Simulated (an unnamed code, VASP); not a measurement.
## HfSiO4 (amorphous 50HfO2-50SiO2 (mol %)) in two plane-wave programs

Aim: how closely do two programs agree when they are given the same cell, functional and k mesh? The cell is taken from a series of runs on this material, whose earlier steps may have relaxed, scaled, displaced or heated it; both programs get it as it stands.

Program: the unnamed code. Level of theory: plane waves, with VASP 6.6.1 beside it; PBE. Results are calculated unless marked as measured.

### Step 1. The structure

The cell holds 84 atoms: 14 Hf, 14 Si and 56 O. Its edges and angles: a = 10.658 Å, b = 10.658 Å, c = 10.658 Å, α = 90.0°, β = 90.0°, γ = 90.0°. As first built, before any earlier steps moved the atoms or strained the cell (in the runner's words): 84 atoms (14 Zr, 14 Si, 56 O) placed at random at 3.52 g/cm^3, melted at 5000 K for 10 ps at fixed volume with the Morse and Coulomb pair potential with partial charges (Pedone, Malavasi, Menziani, Cormack and Segre, J. Phys. Chem. B 110, 11780 (2006)). Quenched from 5000 K to 300 K at 50 K/ps and fixed volume, held 5 ps, then minimised at fixed cell. Then Zr was replaced by Hf (the potential has no terms for the new elements, so the cell is a start for a DFT relaxation).

### Step 2. VASP: single point, PBE, pair 1

With cell and atoms fixed, the geometry can't cause a difference; cores, projectors, grids and the points listed under the comparison can.

Lines of VASP's logs that name or quote its potential files are left out.

Input file INCAR:

```
SYSTEM = HfSiO4
PREC = Accurate
ENCUT = 520
EDIFF = 1E-06
NELM = 120
ISMEAR = -1
SIGMA = 0.025
LREAL = Auto
ALGO = Normal
GGA = PE
NBANDS = 328
LASPH = .TRUE.
LORBIT = 11
LWAVE = .FALSE.
LCHARG = .FALSE.
ISIF = 2
GGA_COMPAT = .FALSE.
EFERMI = MIDGAP
NCORE = 2
```

Input file POSCAR:

```
HfSiO4
1.0
   10.6577000000      0.0000000000      0.0000000000
    0.0000000000     10.6577000000      0.0000000000
    0.0000000000      0.0000000000     10.6577000000
Hf Si O
14 14 56
Direct
    0.4649500000      0.6609800000      0.8025600000
    0.4043800000      0.1723500000      0.0261000000
    0.0180700000      0.8860900000      0.7228300000
    0.6217000000      0.3977500000      0.0344500000
    0.8326800000      0.3051400000      0.4229100000
    0.4092900000      0.5374400000      0.5279200000
    0.8168900000      0.8289300000      0.4302400000
    0.1328500000      0.5307600000      0.2835000000
    0.1839800000      0.1903500000      0.8028600000
    0.9985600000      0.4356900000      0.0078900000
    0.8690600000      0.2116200000      0.7708600000
    0.3104200000      0.4725700000      0.0054800000
    0.6599000000      0.7607400000      0.1059500000
    0.0550300000      0.0970800000      0.5255800000
    0.7220100000      0.0884200000      0.0367100000
    0.7042300000      0.4774600000      0.6926600000
    0.1550600000      0.5831500000      0.7464200000
    0.7768300000      0.7146200000      0.8599400000
    0.4430500000      0.9975400000      0.7491400000
    0.2700700000      0.2969500000      0.4985400000
    0.5936200000      0.0636500000      0.4997400000
    0.6558700000      0.5577000000      0.2955000000
    0.1433200000      0.9687800000      0.0301600000
    0.2253000000      0.8090500000      0.4516200000
    0.9440300000      0.5381400000      0.5373900000
    0.3409500000      0.0578800000      0.3373400000
    0.3294600000      0.7430000000      0.0957200000
    0.9377900000      0.0594900000      0.2278800000
    0.3336000000      0.7169500000      0.5025900000
    0.9844800000      0.4532000000      0.4168700000
    0.0491700000      0.5236000000      0.6464100000
    0.9168500000      0.2341200000      0.5833600000
    0.4004900000      0.3410500000      0.5486500000
    0.8478900000      0.8073300000      0.7740400000
    0.8189100000      0.7115800000      0.0004900000
    0.3606300000      0.0992000000      0.1991600000
    0.5383100000      0.5525200000      0.3851300000
    0.1387100000      0.5201000000      0.8869500000
    0.2807600000      0.9209000000      0.3600200000
    0.6819900000      0.9510200000      0.0766800000
    0.0570100000      0.0292000000      0.1416200000
    0.8025300000      0.4654900000      0.5693100000
    0.3059400000      0.5633600000      0.7057500000
    0.5681100000      0.5506000000      0.6596400000
    0.7188400000      0.7032800000      0.3012700000
    0.7337700000      0.4308600000      0.3137400000
    0.5031700000      0.4942400000      0.9095100000
    0.9644400000      0.1572900000      0.3518200000
    0.1370800000      0.7043800000      0.3827700000
    0.6607000000      0.9341600000      0.4630900000
    0.0660300000      0.9201200000      0.9131800000
    0.8944400000      0.9336100000      0.2902500000
    0.9169200000      0.9511200000      0.5541800000
    0.2223200000      0.0892900000      0.9728700000
    0.2354200000      0.8575700000      0.0800400000
    0.1760100000      0.2598200000      0.6119400000
    0.6265800000      0.5617100000      0.1432200000
    0.8984800000      0.6747700000      0.5123600000
    0.7727800000      0.5789600000      0.7841500000
    0.2752800000      0.6141600000      0.1652700000
    0.2391700000      0.1648300000      0.4163600000
    0.8296900000      0.1256800000      0.1465100000
    0.0323800000      0.0846300000      0.7274400000
    0.1200700000      0.7236100000      0.7393100000
    0.4652300000      0.0746600000      0.4171500000
    0.4384800000      0.3575100000      0.1016400000
    0.3426900000      0.6690800000      0.9561600000
    0.9875300000      0.5515300000      0.1607000000
    0.7895600000      0.1017600000      0.9041300000
    0.8109400000      0.3926300000      0.0024500000
    0.2453300000      0.4349800000      0.4214600000
    0.0203400000      0.2903400000      0.8702800000
    0.4693400000      0.0509200000      0.8882400000
    0.5456500000      0.0496200000      0.6455000000
    0.4373400000      0.8456500000      0.7464500000
    0.6879100000      0.1794600000      0.4655700000
    0.6245800000      0.7320900000      0.8946500000
    0.3076400000      0.0633900000      0.7182100000
    0.1613800000      0.3979700000      0.1169400000
    0.7209000000      0.3419000000      0.7515900000
    0.3103700000      0.3034900000      0.8986000000
    0.1463000000      0.9083800000      0.5480400000
    0.6114400000      0.1985100000      0.0433500000
    0.4673200000      0.7754600000      0.1363900000
```

Input file KPOINTS:

```
Automatic mesh
0
Gamma
1 1 1
0 0 0
```

Potentials, in the order of the species: Hf_pv, Si and O (PBE family, release 64).

On the command line:

```sh
$ mpirun -np 8 vasp_gam
```

Numbers of over 12 decimals in the logs are rounded to 6 here.

Log:

```text
[banner, memory and clock lines left out]
running    8 mpi-ranks, on    1 nodes
[...]
LDA part: xc-table for (Slater+PW92), standard interpolation
 POSCAR, INCAR and KPOINTS ok, starting setup
[...]
entering main loop
       N       E                     dE             d eps       ncg     rms          rms(c)
DAV:   1     0.492905694179E+04    0.49291E+04   -0.32902E+05   672   0.163E+03
DAV:   2    -0.436126734469E+03   -0.53652E+04   -0.51778E+04   800   0.424E+02
DAV:   3    -0.867295658036E+03   -0.43117E+03   -0.42827E+03   768   0.117E+02
DAV:   4    -0.877270700328E+03   -0.99750E+01   -0.99339E+01   776   0.191E+01
[...]
DAV:  18    -0.741740377517E+03   -0.18228E-05   -0.40694E-05   696   0.153E-02    0.115E-02
DAV:  19    -0.741740376253E+03    0.12642E-05   -0.74056E-06   704   0.700E-03    0.633E-03
DAV:  20    -0.741740375920E+03    0.33293E-06   -0.26845E-06   472   0.365E-03
   1 F= -.74174038E+03 E0= -.74174038E+03  d E =0.000000E+00
```

OUTCAR, selected parts (step 2):

```text
  Total      -43.2365677    -47.8613342    -30.2311268      7.7129498     -6.7769270      9.1420900
  in kB      -57.2230918    -63.3439162    -40.0105428     10.2079988     -8.9691836     12.0994492
  external PRESSURE =     -53.5258503 kB  Pullay stress =       0.0000000 kB

 POSITION                                       TOTAL-FORCE (eV/Angst)
 -----------------------------------------------------------------------------------
      4.95530      7.04453      8.55344         0.102572      1.896960      1.300157
      4.30976      1.83685      0.27817        -0.324163     -0.968319     -0.362036
      0.19258      9.44368      7.70371        -0.063625     -2.557525      1.656528
      6.62589      4.23910      0.36716        -0.036681      1.523711     -1.038501
      8.87445      3.25209      4.50725        -1.452674     -0.916171      0.341388
      4.36209      5.72787      5.62641         0.010477     -0.245381     -1.758970
      8.70617      8.83449      4.58537         0.055607      2.372336     -0.069060
[...]
1.65258      6.21504      7.95512        -0.320625     -0.888935     -1.004723
      8.27922      7.61621      9.16498        -1.811117     -1.552585     -0.380224
      4.72189     10.63148      7.98411        -0.440827      0.523931     -0.433331
      2.87833      3.16480      5.31329        -0.575688      0.463101     -1.000400
      6.32662      0.67836      5.32608        -0.746298     -0.048668      0.444299
      6.99007      5.94380      3.14935         0.415866      0.639834     -0.099276
[...]
-----------------------------------------------------------------------------------
    total drift:                                0.036533      0.010877     -0.018048

  FREE ENERGIE OF THE ION-ELECTRON SYSTEM (eV)
  ---------------------------------------------------
  free  energy   TOTEN  =      -741.7403759200 eV

  energy  without entropy=     -741.7403759200  energy(sigma->0) =     -741.74037592

[... 3 further parts left out ...]
[key lines of the parts left out:]
E-fermi :   2.9438
```

The run ends at a pressure of -5.35 GPa, with forces up to 3.8 eV/Å.

### Step 3. The unnamed code: single point, PBE, pair 1

The unnamed code runs on its default PAW (the set named soft_2) files.

The same cell, functional, mesh and smearing now go to the unnamed code, which takes its cutoff from its data sets.

Input file input.yaml:

```yaml
crystal:
  lattice:
    - [10.6577, 0.0, 0.0]
    - [0.0, 10.6577, 0.0]
    - [0.0, 0.0, 10.6577]
  atoms:
    - { symbol: Hf, position: [0.46495, 0.66098, 0.80256] }
    - { symbol: Hf, position: [0.40438, 0.17235, 0.0261] }
    - { symbol: Hf, position: [0.01807, 0.88609, 0.72283] }
    - { symbol: Hf, position: [0.6217, 0.39775, 0.03445] }
    - { symbol: Hf, position: [0.83268, 0.30514, 0.42291] }
    - { symbol: Hf, position: [0.40929, 0.53744, 0.52792] }
    - { symbol: Hf, position: [0.81689, 0.82893, 0.43024] }
    - { symbol: Hf, position: [0.13285, 0.53076, 0.2835] }
    - { symbol: Hf, position: [0.18398, 0.19035, 0.80286] }
    - { symbol: Hf, position: [0.99856, 0.43569, 0.00789] }
    - { symbol: Hf, position: [0.86906, 0.21162, 0.77086] }
    - { symbol: Hf, position: [0.31042, 0.47257, 0.00548] }
    - { symbol: Hf, position: [0.6599, 0.76074, 0.10595] }
    - { symbol: Hf, position: [0.05503, 0.09708, 0.52558] }
    - { symbol: Si, position: [0.72201, 0.08842, 0.03671] }
    - { symbol: Si, position: [0.70423, 0.47746, 0.69266] }
    - { symbol: Si, position: [0.15506, 0.58315, 0.74642] }
    - { symbol: Si, position: [0.77683, 0.71462, 0.85994] }
    - { symbol: Si, position: [0.44305, 0.99754, 0.74914] }
    - { symbol: Si, position: [0.27007, 0.29695, 0.49854] }
    - { symbol: Si, position: [0.59362, 0.06365, 0.49974] }
    - { symbol: Si, position: [0.65587, 0.5577, 0.2955] }
    - { symbol: Si, position: [0.14332, 0.96878, 0.03016] }
    - { symbol: Si, position: [0.2253, 0.80905, 0.45162] }
    - { symbol: Si, position: [0.94403, 0.53814, 0.53739] }
    - { symbol: Si, position: [0.34095, 0.05788, 0.33734] }
    - { symbol: Si, position: [0.32946, 0.743, 0.09572] }
    - { symbol: Si, position: [0.93779, 0.05949, 0.22788] }
    - { symbol: O, position: [0.3336, 0.71695, 0.50259] }
    - { symbol: O, position: [0.98448, 0.4532, 0.41687] }
    - { symbol: O, position: [0.04917, 0.5236, 0.64641] }
    - { symbol: O, position: [0.91685, 0.23412, 0.58336] }
    - { symbol: O, position: [0.40049, 0.34105, 0.54865] }
    - { symbol: O, position: [0.84789, 0.80733, 0.77404] }
    - { symbol: O, position: [0.81891, 0.71158, 0.00049] }
    - { symbol: O, position: [0.36063, 0.0992, 0.19916] }
    - { symbol: O, position: [0.53831, 0.55252, 0.38513] }
    - { symbol: O, position: [0.13871, 0.5201, 0.88695] }
    - { symbol: O, position: [0.28076, 0.9209, 0.36002] }
    - { symbol: O, position: [0.68199, 0.95102, 0.07668] }
    - { symbol: O, position: [0.05701, 0.0292, 0.14162] }
    - { symbol: O, position: [0.80253, 0.46549, 0.56931] }
    - { symbol: O, position: [0.30594, 0.56336, 0.70575] }
    - { symbol: O, position: [0.56811, 0.5506, 0.65964] }
    - { symbol: O, position: [0.71884, 0.70328, 0.30127] }
    - { symbol: O, position: [0.73377, 0.43086, 0.31374] }
    - { symbol: O, position: [0.50317, 0.49424, 0.90951] }
    - { symbol: O, position: [0.96444, 0.15729, 0.35182] }
    - { symbol: O, position: [0.13708, 0.70438, 0.38277] }
    - { symbol: O, position: [0.6607, 0.93416, 0.46309] }
    - { symbol: O, position: [0.06603, 0.92012, 0.91318] }
    - { symbol: O, position: [0.89444, 0.93361, 0.29025] }
    - { symbol: O, position: [0.91692, 0.95112, 0.55418] }
    - { symbol: O, position: [0.22232, 0.08929, 0.97287] }
    - { symbol: O, position: [0.23542, 0.85757, 0.08004] }
    - { symbol: O, position: [0.17601, 0.25982, 0.61194] }
    - { symbol: O, position: [0.62658, 0.56171, 0.14322] }
    - { symbol: O, position: [0.89848, 0.67477, 0.51236] }
    - { symbol: O, position: [0.77278, 0.57896, 0.78415] }
    - { symbol: O, position: [0.27528, 0.61416, 0.16527] }
    - { symbol: O, position: [0.23917, 0.16483, 0.41636] }
    - { symbol: O, position: [0.82969, 0.12568, 0.14651] }
    - { symbol: O, position: [0.03238, 0.08463, 0.72744] }
    - { symbol: O, position: [0.12007, 0.72361, 0.73931] }
    - { symbol: O, position: [0.46523, 0.07466, 0.41715] }
    - { symbol: O, position: [0.43848, 0.35751, 0.10164] }
    - { symbol: O, position: [0.34269, 0.66908, 0.95616] }
    - { symbol: O, position: [0.98753, 0.55153, 0.1607] }
    - { symbol: O, position: [0.78956, 0.10176, 0.90413] }
    - { symbol: O, position: [0.81094, 0.39263, 0.00245] }
    - { symbol: O, position: [0.24533, 0.43498, 0.42146] }
    - { symbol: O, position: [0.02034, 0.29034, 0.87028] }
    - { symbol: O, position: [0.46934, 0.05092, 0.88824] }
    - { symbol: O, position: [0.54565, 0.04962, 0.6455] }
    - { symbol: O, position: [0.43734, 0.84565, 0.74645] }
    - { symbol: O, position: [0.68791, 0.17946, 0.46557] }
    - { symbol: O, position: [0.62458, 0.73209, 0.89465] }
    - { symbol: O, position: [0.30764, 0.06339, 0.71821] }
    - { symbol: O, position: [0.16138, 0.39797, 0.11694] }
    - { symbol: O, position: [0.7209, 0.3419, 0.75159] }
    - { symbol: O, position: [0.31037, 0.30349, 0.8986] }
    - { symbol: O, position: [0.1463, 0.90838, 0.54804] }
    - { symbol: O, position: [0.61144, 0.19851, 0.04335] }
    - { symbol: O, position: [0.46732, 0.77546, 0.13639] }
kpoints:
  mp_grid: { grid: [1, 1, 1] }
hamiltonian:
  xc: pbe
scf:
  occupations: { method: fermi_dirac, width: 0.025 }
output:
  forces: true
```

On the command line:

```sh
$ dft run input.yaml --threads 4 --pin off --max-ram 8192MiB --backend cpu --events-out ev --progress --plain --runs-dir out
```

Log:

```text
Engine: dft, aarch64-unknown-linux-gnu
Pseudopotentials: kind: paw
Pseudopotential: Hf, paw, valence charge 26, recommended cutoff 420 eV (normal), Hf.paw
Pseudopotential: Si, paw, valence charge 4, recommended cutoff 420 eV (normal), Si.paw
Pseudopotential: O, paw, valence charge 6, recommended cutoff 420 eV (normal), O.paw
Functional definition: PBE
  parameter kappa = 0.804
  parameter beta = 0.066725
  exchange = pbe_x(kappa = kappa, mu = beta*pi^2/3)
  correlation = pbe_c(beta = beta)
Crystal: 84 atoms, lattice volume = 1210.572 Å³
Basis set: ecut = 420 eV, 23703 PW (Γ), exchange–correlation on 144×144×144 points (8 copies of the dense FFT grid, shifted against one another)
Bands: 462, of which v1, the nominal top of the filled ones, is band 378 counted from 1 (377 counted from 0)
Symmetry: 1 space group operations
Space group: P1 (ITA 1), of the structure as read, at distance tolerance 1.1e-4 Å
k-points: 1
Non-local potential: Hf, projectors of the file, l = 0: 3, l = 1: 2, l = 2: 2, l = 3: 3
Non-local potential: Si, projectors of the file, l = 0: 2, l = 1: 2, l = 2: 2
Non-local potential: O, projectors of the file, l = 0: 2, l = 1: 2, l = 2: 1
PAW form: soft (Blöchl's): semilocal exchange-correlation on the pseudo side does not see the compensation charge
PAW one-centre angular grid: Hf, 590 points (default); XC on 64 Gauss nodes
PAW one-centre angular grid: Si, 110 points (default); XC on 64 Gauss nodes
PAW one-centre angular grid: O, 110 points (default); XC on 64 Gauss nodes
Initial density: superposition of atomic densities (neutral atoms: chi_scale 0, normalization atom), corrected by the library's trained network
Initial wavefunctions: pseudopotential atomic-orbital guess
Functional: x = pbe(κ = 0.804, μ = 0.219515), c = pbe(β = 0.066725)
SCF iter   1: F=—  HF=-260883.873394 eV  |F-HF|=—  |Δ(HF+E_count)|=         —  Δρ=3.75e-3  dr2=1.67e-1  ethr=1.77e-3  ⟨swp⟩=6.0  Hψ=1737  notcnv=0  defer=62
preconditioner: auto → Resta (q_TF=auto, 2.522 Å⁻¹)  ε∞=4.0  [insulator: Δε(μ)=3.059 eV  Ē_g=16.681 eV  σ=0.025 eV  W_gap=1.00  n_scr=340 (ndim 8)  ℏωp=28.8 eV  f_vac=0.200  D(μ)=0.00/eV (n_scr^D=0)  ε∞_Penn≈4.0]
SCF iter   2: F=—  HF=-260883.854561 eV  |F-HF|=—  |Δ(HF+E_count)|=   1.88e-2  Δρ=1.88e-3  dr2=3.38e-2  ethr=2.21e-5  ⟨swp⟩=2.0  Hψ=809  notcnv=0  defer=80
SCF iter   3: F=—  HF=-260883.855719 eV  |F-HF|=—  |Δ(HF+E_count)|=   1.16e-3  Δρ=8.50e-4  dr2=1.09e-2  ethr=4.47e-6  ⟨swp⟩=2.0  Hψ=660  notcnv=0  defer=56
automatic band count: iteration 3 solves 438 bands in place of 462: the levels show a gap, and the empty bands left out lie too high to hold charge; the band table lists the bands solved (type scf.n_extra_bands for more)
SCF iter   4: F=—  HF=-260883.856748 eV  |F-HF|=—  |Δ(HF+E_count)|=   1.03e-3  Δρ=2.61e-4  dr2=1.09e-3  ethr=1.44e-6  ⟨swp⟩=2.0  Hψ=660  notcnv=0  defer=56
SCF iter   5: F=—  HF=-260883.856890 eV  |F-HF|=—  |Δ(HF+E_count)|=   1.42e-4  Δρ=1.61e-4  dr2=3.35e-4  ethr=1.44e-7  ⟨swp⟩=2.0  Hψ=755  notcnv=0  defer=56
SCF iter   6: F=—  HF=-260883.856928 eV  |F-HF|=—  |Δ(HF+E_count)|=   3.76e-5  Δρ=5.57e-5  dr2=4.56e-5  ethr=4.44e-8  ⟨swp⟩=2.0  Hψ=755  notcnv=0  defer=56
SCF iter   7: F=—  HF=-260883.859092 eV  |F-HF|=—  |Δ(HF+E_count)|=   2.16e-3  Δρ=3.36e-5  dr2=1.46e-5  ethr=6.03e-9  ⟨swp⟩=2.0  Hψ=814  notcnv=0  defer=56
SCF iter   8: F=—  HF=-260883.859096 eV  |F-HF|=—  |Δ(HF+E_count)|=   4.48e-6  Δρ=1.32e-5  dr2=2.46e-6  ethr=1.94e-9  ⟨swp⟩=2.0  Hψ=662  notcnv=0  defer=56
SCF iter   9: F=—  HF=-260883.859098 eV  |F-HF|=—  |Δ(HF+E_count)|=   1.45e-6  Δρ=6.73e-6  dr2=5.92e-7  ethr=3.25e-10  ⟨swp⟩=2.0  Hψ=760  notcnv=0  defer=56
SCF iter  10: F=-260883.859098 eV  HF=-260883.859098 eV  |F-HF|=4.99e-8  |Δ(HF+E_count)|=   1.49e-7  Δρ=2.68e-6  dr2=9.94e-8  ethr=1.32e-11  ⟨swp⟩=3.0  Hψ=1519  notcnv=0
SCF 1 converged in 10 iterations: F = -260883.859098 eV  dr2 = 9.94e-8
  greatest PAW one-centre occupation: 0.999 electrons in one spin orbital (limit 2), on the Hf atom at site 8 (counted from 0), in its partial waves of l = 0
SCF converged after 10 iterations
Free energy (F): -260883.859098 eV
Harris-Foulkes:  -260883.859098 eV  (|F-HF|=4.99e-8)
Internal energy: -260883.859098 eV  (E = F + TS)
E sigma→0 (E₀):  -260883.859098 eV
Fermi energy:    8.015102 eV
--- Per-component energies (eV) ---
  E_band       = -4719.864422
  E_kinetic    = 16322.714221
  E_local      = -144021.388121  (includes V_loc(G=0)·N_el)
  E_nonlocal   = -14385.248508
  E_hartree    = 64537.359115
  E_xc         = -9090.352247
  E_vxc        = -9633.540257  (∫ρ·V_xc dr)
  E_paw        = -113019.201610  (= ΣΔE_a)
  E_vpaw       = 17922.753567  (= ΣTr[D̂ρ^β])
  E_aug_tail   = 0.140518  (compensation charges beyond the density's cutoff)
  E_ewald      = -61227.882466
  E_smearing   = -0.000000  (= −TS)
  E_closure    = -0.000000  (closes the sum)
  Σ components = -260883.859098   (vs F -260883.859098, Δ=0.00e0)
--- Forces (eV/Å), atoms counted from 1 ---
  atom   1  Hf     0.10574157     1.91426305     1.20418060
  atom   2  Hf    -0.30531497    -0.96894100    -0.35111244
  atom   3  Hf    -0.05221370    -2.57256554     1.61515601
  atom   4  Hf     0.03329127     1.51879228    -1.06857695
  atom   5  Hf    -1.45069388    -0.92806480     0.24582882
  atom   6  Hf    -0.01957932    -0.24677339    -1.76659308
  atom   7  Hf     0.04141008     2.32347633    -0.04869300
  atom   8  Hf    -1.01863417     1.70638327    -1.11655183
  atom   9  Hf     2.34556624    -0.80967618    -0.12618036
  atom  10  Hf    -0.23012177     1.47715784     1.71940897
  atom  11  Hf    -0.16607771     0.86218997     1.78880703
  atom  12  Hf     0.50291997    -0.57891214     0.43799551
  atom  13  Hf     0.11027600     1.25677559    -1.20674559
  atom  14  Hf    -0.25710984    -0.50393209    -0.16239765
  atom  15  Si     0.81299076     0.32951635     1.03202884
  atom  16  Si     0.77740588     1.62209683     0.18728843
  atom  17  Si    -0.32515191    -0.83441755    -0.99513045
  atom  18  Si    -1.79212589    -1.52544976    -0.33522041
  atom  19  Si    -0.47888272     0.52200824    -0.40566881
  atom  20  Si    -0.52213253     0.47930773    -0.95841957
  atom  21  Si    -0.71581871    -0.07566749     0.44015565
  atom  22  Si     0.40779888     0.60896396    -0.07451774
  atom  23  Si    -0.16992099     0.07860763    -0.50396086
  atom  24  Si    -0.64627191     0.36061823     0.21629241
[...]
atom  77  O     -1.43700869     0.22134777    -0.10841163
  atom  78  O     -1.62325007     0.96103450     0.15552329
  atom  79  O      0.14229109    -0.16893395    -0.45756641
  atom  80  O      0.21219338    -1.88625574     0.60275541
  atom  81  O     -0.34004486    -0.32578457     0.16835341
  atom  82  O     -0.29905181     0.27846728     0.48305003
  atom  83  O     -0.48235028     0.34871962     0.31583620
  atom  84  O      2.25284538     0.56762548     0.31238105
  max |Σ_I F_I| component: 6.74e-5 eV/Å
```

Wall time 19 s (4 threads of Arm Neoverse V1, shared host); peak memory 1.7 GiB.

(Continued in part 2 of 2.)

[Lines on the potential files, build, host, timing and source positions are cut from VASP's logs without a mark.]

[Logs are printed without paths, hosts, clocks, repeated set-up lines and the standing remarks that a program may print on its own settings, such as how far it seeks lower states.]

[Hosts, paths, dates, database ids (printed as entryN), source tags and the programs' standing remarks are cut or masked in the printed files.]

[VASP runs that did not converge can be left out without a line of their own.]
